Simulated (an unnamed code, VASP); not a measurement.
# Te4O9 (R-3) in two plane-wave programs, part 2 of 3

One calculation is typed for both programs; each brings its own data sets. How far apart do they land? Of the first pair: The structure shown is the start of the unnamed-code relaxation below; VASP solves that cell, so the two are compared at the walk's first step.

VASP 6.6.1 and the unnamed code.

So far: The starting structure; the unnamed code: relaxation, LDA.

## 3. VASP: single point, LDA, start cell, pair 1

Level of this step: LDA; plane waves and PAW (Te, O) (VASP).

The same cell, functional (in two slightly different forms), mesh and smearing now go to VASP, with its own data sets.

Lines of VASP's logs that name or quote its potential files are left out.

Input file INCAR:

```
SYSTEM = Te4O9
PREC = Accurate
ENCUT = 520
EDIFF = 1E-06
NELM = 120
ISMEAR = -1
SIGMA = 0.01
LREAL = .FALSE.
ALGO = Normal
GGA = PW92
NBANDS = 96
LORBIT = 11
LWAVE = .FALSE.
LCHARG = .FALSE.
ISIF = 2
LASPH = .TRUE.
GGA_COMPAT = .FALSE.
EFERMI = MIDGAP
KPAR = 4
```

Input file POSCAR:

```
Te4O9
1.0
    4.6716190000      2.6971600000      4.9186830000
   -4.6716190000      2.6971600000      4.9186830000
    0.0000000000     -5.3943210000      4.9186830000
Te O
8 18
Direct
    0.1829583922      0.1829583922      0.1829583583
    0.8170416756      0.8170416756      0.8170416417
    0.2934656287      0.8427486420      0.6003897823
    0.8427486420      0.6003898162      0.2934655948
    0.6003898162      0.2934656287      0.8427486081
    0.7065344391      0.1572514257      0.3996102177
    0.1572514257      0.3996102516      0.7065344052
    0.3996102516      0.7065344391      0.1572513918
    0.9551352164      0.0707234301      0.2807764493
    0.0707234301      0.2807764832      0.9551351825
    0.2807764832      0.9551352164      0.0707233962
    0.0448648513      0.9292766376      0.7192235507
    0.9292766376      0.7192235846      0.0448648174
    0.7192235846      0.0448648513      0.9292766037
    0.9155553255      0.5862362438      0.7237081901
    0.5862362438      0.7237082240      0.9155552916
    0.7237082240      0.9155553255      0.5862362099
    0.0844447422      0.4137638240      0.2762918098
    0.4137638240      0.2762918437      0.0844447083
    0.2762918437      0.0844447422      0.4137637901
    0.7730012297      0.2858707518      0.5762355938
    0.2858707518      0.5762356277      0.7730011958
    0.5762356277      0.7730012297      0.2858707179
    0.2269988381      0.7141293160      0.4237644062
    0.7141293160      0.4237644401      0.2269988042
    0.4237644401      0.2269988381      0.7141292821
```

Input file KPOINTS:

```
Automatic mesh
0
Gamma
4 4 4
0 0 0
```

The projector-augmented-wave data sets are Te and O (LDA family, release 64).

Command:

```sh
mpirun -np 4 vasp_std
```

Numbers of over 12 decimals in the logs are rounded to 6 here.

The program printed:

```text
[banner, memory and clock lines left out]
running    4 mpi-ranks, on    1 nodes
 distrk:  each k-point on    1 cores,    4 groups
 distr:  one band on    1 cores,    1 groups

 POSCAR found type information on POSCAR TeO
 POSCAR found :  2 types and      26 ions
|                                                                             |
|               ----> ADVICE to this user running VASP <----                  |
|                                                                             |
|     You have a (more or less) 'large supercell' and for larger cells it     |
|     might be more efficient to use real-space projection operators.         |
|     Therefore, try LREAL= Auto in the INCAR file.                           |
|     Mind: For very accurate calculation, you might also keep the            |
|     reciprocal projection scheme (i.e. LREAL=.FALSE.).                      |
|                                                                             |

|                                                                             |
|               ----> ADVICE to this user running VASP <----                  |
|                                                                             |
|     You enforced a specific xc type in the INCAR file but a different       |
|     [... a line on the potential file left out ...]
|     I HOPE YOU KNOW WHAT YOU ARE DOING!                                     |
|                                                                             |

 LDA part: xc-table for (Slater(with rela. corr.)+PW92), standard interpolation
 POSCAR, INCAR and KPOINTS ok, starting setup
 FFT: planning ... GRIDC
 FFT: planning ... GRID_SOFT
 FFT: planning ... GRID
 WAVECAR not read
 entering main loop
       N       E                     dE             d eps       ncg     rms          rms(c)
DAV:   1     0.108621003750E+04    0.10862E+04   -0.78365E+04  2688   0.150E+03
DAV:   2    -0.932459276599E+02   -0.11795E+04   -0.11426E+04  3352   0.320E+02
DAV:   3    -0.190268027310E+03   -0.97022E+02   -0.95797E+02  3080   0.997E+01
DAV:   4    -0.192397919220E+03   -0.21299E+01   -0.21149E+01  3392   0.147E+01
DAV:   5    -0.192443142419E+03   -0.45223E-01   -0.45142E-01  3224   0.214E+00    0.729E+01
DAV:   6    -0.160561046877E+03    0.31882E+02   -0.14769E+02  2896   0.394E+01    0.407E+01
DAV:   7    -0.160045792124E+03    0.51525E+00   -0.11449E+01  3000   0.110E+01    0.257E+01
DAV:   8    -0.159790466704E+03    0.25533E+00   -0.80794E-01  3272   0.341E+00    0.102E+01
DAV:   9    -0.159754575146E+03    0.35892E-01   -0.23546E-01  3088   0.201E+00    0.182E+00
DAV:  10    -0.159746845244E+03    0.77299E-02   -0.35026E-02  3160   0.847E-01    0.218E+00
DAV:  11    -0.159745240788E+03    0.16045E-02   -0.12569E-02  3064   0.424E-01    0.832E-01
DAV:  12    -0.159744685208E+03    0.55558E-03   -0.14725E-03  3144   0.150E-01    0.322E-01
DAV:  13    -0.159744661684E+03    0.23524E-04   -0.54984E-04  3008   0.751E-02    0.285E-01
DAV:  14    -0.159744660523E+03    0.11603E-05   -0.44891E-05  3280   0.339E-02    0.163E-01
DAV:  15    -0.159744663165E+03   -0.26415E-05   -0.59453E-05  3008   0.269E-02    0.114E-01
DAV:  16    -0.159744660041E+03    0.31241E-05   -0.74191E-06  2824   0.115E-02    0.897E-02
DAV:  17    -0.159744659333E+03    0.70787E-06   -0.36265E-06  2504   0.659E-03
   1 F= -.15974466E+03 E0= -.15974466E+03  d E =0.000000E+00
```

From OUTCAR (step 3):

```text
ion  position               nearest neighbor table
   1  0.183  0.183  0.183-  19 1.90  20 1.90  18 1.90   9 1.95  10 1.95  11 1.95   6 3.57   7 3.57
                             8 3.57   5 3.68   3 3.68   4 3.68
   2  0.817  0.817  0.817-  16 1.90  17 1.90  15 1.90  12 1.95  13 1.95  14 1.95   3 3.57   4 3.57
                             5 3.57   8 3.68   6 3.68   7 3.68
   3  0.293  0.843  0.600-  24 1.90  12 1.91  20 2.02  22 2.12   7 3.47   8 3.47   2 3.57   1 3.68

  LATTYP: Found a trigonal (rhomboedric) cell.
 ALAT       =     7.3001464781
 COS(alpha) =     0.1809664745

 Subroutine GETGRP returns: Found  6 space group operations
 (whereof  6 operations were pure point group operations)

The static configuration has the point symmetry S_6 .

 Found     14 irreducible k-points:

   k-points           NKPTS =     14   k-points in BZ     NKDIM =     14   number of bands    NBANDS=     96

   dimension x,y,z NGX =    54 NGY =   54 NGZ =   54
   dimension x,y,z NGXF=   108 NGYF=  108 NGZF=  108

   ENCUT  =  520.0 eV  38.22 Ry    6.18 a.u.  13.57 13.57 13.57*2*pi/ulx,y,z

   NELECT =     156.0000    total number of electrons

 k-points in reciprocal lattice and weights: Automatic mesh
   0.00000000  0.00000000  0.00000000       0.016
   0.25000000  0.00000000  0.00000000       0.094
   0.50000000  0.00000000  0.00000000       0.047
   0.25000000  0.25000000  0.00000000       0.094
   0.50000000  0.25000000  0.00000000       0.094
   0.50000000  0.00000000 -0.25000000       0.094
  -0.25000000  0.25000000  0.00000000       0.094
   0.50000000  0.50000000  0.00000000       0.047
   0.25000000  0.25000000  0.25000000       0.031
[...]
-0.25000000  0.50000000  0.25000000       0.094
   0.50000000  0.50000000  0.50000000       0.016

 average (electrostatic) potential at core
       1 -92.1732       2 -92.1732       3 -91.4753       4 -91.4753       5 -91.4753
       6 -91.4753       7 -91.4753       8 -91.4753       9 -71.1874      10 -71.1874
      11 -71.1874      12 -71.1874      13 -71.1874      14 -71.1874      15 -70.7970
      16 -70.7970      17 -70.7970      18 -70.7970      19 -70.7970      20 -70.7970
      21 -70.8976      22 -70.8976      23 -70.8976      24 -70.8976      25 -70.8976
      26 -70.8976

 E-fermi :   5.1806

 k-point     1 :       0.0000    0.0000    0.0000
  band No.  band energies     occupation
    ...
     74       3.5601      2.00000
     75       3.5601      2.00000
     76       3.5603      2.00000
     77       3.6781      2.00000
     78       3.6781      2.00000
     79       6.8768      0.00000
     80       7.4855      0.00000
     81       7.6634      0.00000
     82       8.4372      0.00000
     83       8.4372      0.00000
    ...

 k-point     2 :       0.2500    0.0000    0.0000
  band No.  band energies     occupation
    ...
     74       3.4777      2.00000
     75       3.6073      2.00000
     76       3.6468      2.00000
     77       3.7009      2.00000
     78       3.7458      2.00000
     79       6.8536      0.00000
     80       7.3150      0.00000
     81       7.9978      0.00000
     82       8.1676      0.00000
     83       8.3732      0.00000
    ...

 k-point     3 :       0.5000    0.0000    0.0000
  band No.  band energies     occupation
    ...
     74       3.4407      2.00000
     75       3.6161      2.00000
     76       3.6958      2.00000
     77       3.7264      2.00000
     78       3.8523      2.00000
     79       6.8086      0.00000
     80       7.1466      0.00000
     81       7.9492      0.00000
     82       8.2872      0.00000
     83       8.4455      0.00000
    ...

  Total       -4.0135348     -4.0135343     -2.1145000     -0.0000000      0.0000001      0.0000000
  in kB      -17.2927216    -17.2927196     -9.1105375     -0.0000002      0.0000006      0.0000000
  external PRESSURE =     -14.5653262 kB  Pullay stress =       0.0000000 kB

  energy-cutoff  :      520.00
  volume of cell :      371.86
      direct lattice vectors                 reciprocal lattice vectors
     4.671619000  2.697160000  4.918683000     0.107029276  0.061793385  0.067768822
    -4.671619000  2.697160000  4.918683000    -0.107029276  0.061793385  0.067768822
     0.000000000 -5.394321000  4.918683000     0.000000000 -0.123586770  0.067768810

 POSITION                                       TOTAL-FORCE (eV/Angst)
 -----------------------------------------------------------------------------------
      0.00000     -0.00000      2.69974        -0.000000      0.000000     -0.217479
      0.00000     -0.00000     12.05631        -0.000000     -0.000000      0.217479
     -2.56604     -0.17414      8.54180         0.151909      0.024309      0.136193
      1.13221      2.30933      8.54180        -0.054903     -0.143711      0.136193
      1.43383     -2.13519      8.54180        -0.097006      0.119403      0.136193
      2.56604      0.17414      6.21424        -0.151909     -0.024309     -0.136193
     -1.13221     -2.30933      6.21424         0.054903      0.143711     -0.136193
     -1.43383      2.13518      6.21424         0.097006     -0.119403     -0.136193
      4.13163      1.25231      6.42692         0.078153      0.000341     -0.039721
     -0.98129     -4.20425      6.42692        -0.038781     -0.067853     -0.039721
     -3.15035      2.95195      6.42692        -0.039372      0.067512     -0.039721
     -4.13163     -1.25231      8.32913        -0.078153     -0.000341      0.039721
      0.98129      4.20425      8.32913         0.038781      0.067853      0.039721
      3.15035     -2.95195      8.32913         0.039372     -0.067512      0.039721
      1.53845      0.14666     10.94653         0.128056      0.033605     -0.201483
     -0.64222     -1.40567     10.94653        -0.034925     -0.127703     -0.201483
     -0.89624      1.25901     10.94653        -0.093131      0.094097     -0.201483
     -1.53845     -0.14666      3.80952        -0.128056     -0.033605      0.201483
      0.64222      1.40567      3.80952         0.034925      0.127703      0.201483
      0.89624     -1.25901      3.80952         0.093131     -0.094097      0.201483
      2.27569     -0.25245      8.04258        -0.112482     -0.025855      0.246296
     -1.35647     -1.84458      8.04258         0.033850      0.110340      0.246296
     -0.91921      2.09703      8.04258         0.078632     -0.084484      0.246296
     -2.27569      0.25245      6.71347         0.112482      0.025855     -0.246296
      1.35647      1.84458      6.71347        -0.033850     -0.110340     -0.246296
      0.91921     -2.09703      6.71347        -0.078632      0.084484     -0.246296
 -----------------------------------------------------------------------------------
    total drift:                                0.000000     -0.004265     -0.008132

  FREE ENERGIE OF THE ION-ELECTRON SYSTEM (eV)
  ---------------------------------------------------
  free  energy   TOTEN  =      -159.7446593330 eV

  energy  without entropy=     -159.7446593330  energy(sigma->0) =     -159.74465933

 total charge
# of ion       s       p       d       tot
------------------------------------------
    1        1.207   1.558   0.539   3.304
    2        1.207   1.558   0.539   3.304
    3        1.455   1.470   0.276   3.201
    4        1.455   1.470   0.276   3.201
    5        1.455   1.470   0.276   3.201
    6        1.455   1.470   0.276   3.201
    7        1.455   1.470   0.276   3.201
    8        1.455   1.470   0.276   3.201
    9        1.570   3.473   0.000   5.043
   10        1.570   3.473   0.000   5.043
   11        1.570   3.473   0.000   5.043
   12        1.570   3.473   0.000   5.043
   13        1.570   3.473   0.000   5.043
   14        1.570   3.473   0.000   5.043
   15        1.570   3.467   0.000   5.037
   16        1.570   3.467   0.000   5.037
   17        1.570   3.467   0.000   5.037
   18        1.570   3.467   0.000   5.037
   19        1.570   3.467   0.000   5.037
   20        1.570   3.467   0.000   5.037
   21        1.575   3.434   0.000   5.009
   22        1.575   3.434   0.000   5.009
   23        1.575   3.434   0.000   5.009
   24        1.575   3.434   0.000   5.009
   25        1.575   3.434   0.000   5.009
   26        1.575   3.434   0.000   5.009
--------------------------------------------------
tot         39.434  74.177   2.736 116.347

[... 3 further parts left out ...]
```

The gap is read on the k-mesh alone, so it is an upper bound where the band edges lie off the mesh.

## 4. Comparison

Known differences besides the potentials themselves: the data sets hold 236 valence electrons in the unnamed code (on its default PAW (the set named soft_2) files) and 156 in VASP; the cutoff is 420 eV in the unnamed code and 520 eV in VASP; VASP's log shows a relativistic correction to its local exchange, the unnamed code's none. Total energies have different zeros and are not compared.

Forces on 10 of the 26 atoms, those with the largest forces and the largest differences (eV/Å; atoms numbered as in POSCAR):

```csv
atom,"unnamed code x, y, z","VASP x, y, z"
Te3,"0.118, -0.010, -0.001","0.152, 0.024, 0.136"
Te6,"-0.118, 0.010, 0.001","-0.152, -0.024, -0.136"
Te7,"0.068, 0.097, 0.001","0.055, 0.144, -0.136"
O16,"-0.008, -0.076, -0.213","-0.035, -0.128, -0.201"
O21,"-0.114, -0.008, 0.210","-0.112, -0.026, 0.246"
O22,"0.051, 0.103, 0.210","0.034, 0.110, 0.246"
O23,"0.064, -0.095, 0.210","0.079, -0.084, 0.246"
O24,"0.114, 0.008, -0.210","0.112, 0.026, -0.246"
O25,"-0.051, -0.103, -0.210","-0.034, -0.110, -0.246"
O26,"-0.064, 0.095, -0.210","-0.079, 0.084, -0.246"
```

The forces differ by 46 meV/Å r.m.s., which is 37.7 % of the r.m.s. force of 0.123 eV/Å (both taken over all components).

## 5. The unnamed code: relaxation, LDA

This run makes the geometry at which the two programs are then compared. The cell compared in this pair holds 346.78 Å³, against 371.86 Å³ for the pair before.

The structure compared here is the end of the unnamed-code relaxation.

This is the run of step 2 again, met here at its other cell.

(Part 2 of 3 ends here.)

[Lines on the potential files, build, host, timing and source positions are cut from VASP's logs without a mark.]

[Logs are printed without paths, hosts, clocks, repeated set-up lines and the standing remarks that a program may print on its own settings, such as how far it seeks lower states.]

[Hosts, paths, dates, database ids (printed as entryN), source tags and the programs' standing remarks are cut or masked in the printed files.]

[VASP runs that did not converge can be left out without a line of their own.]
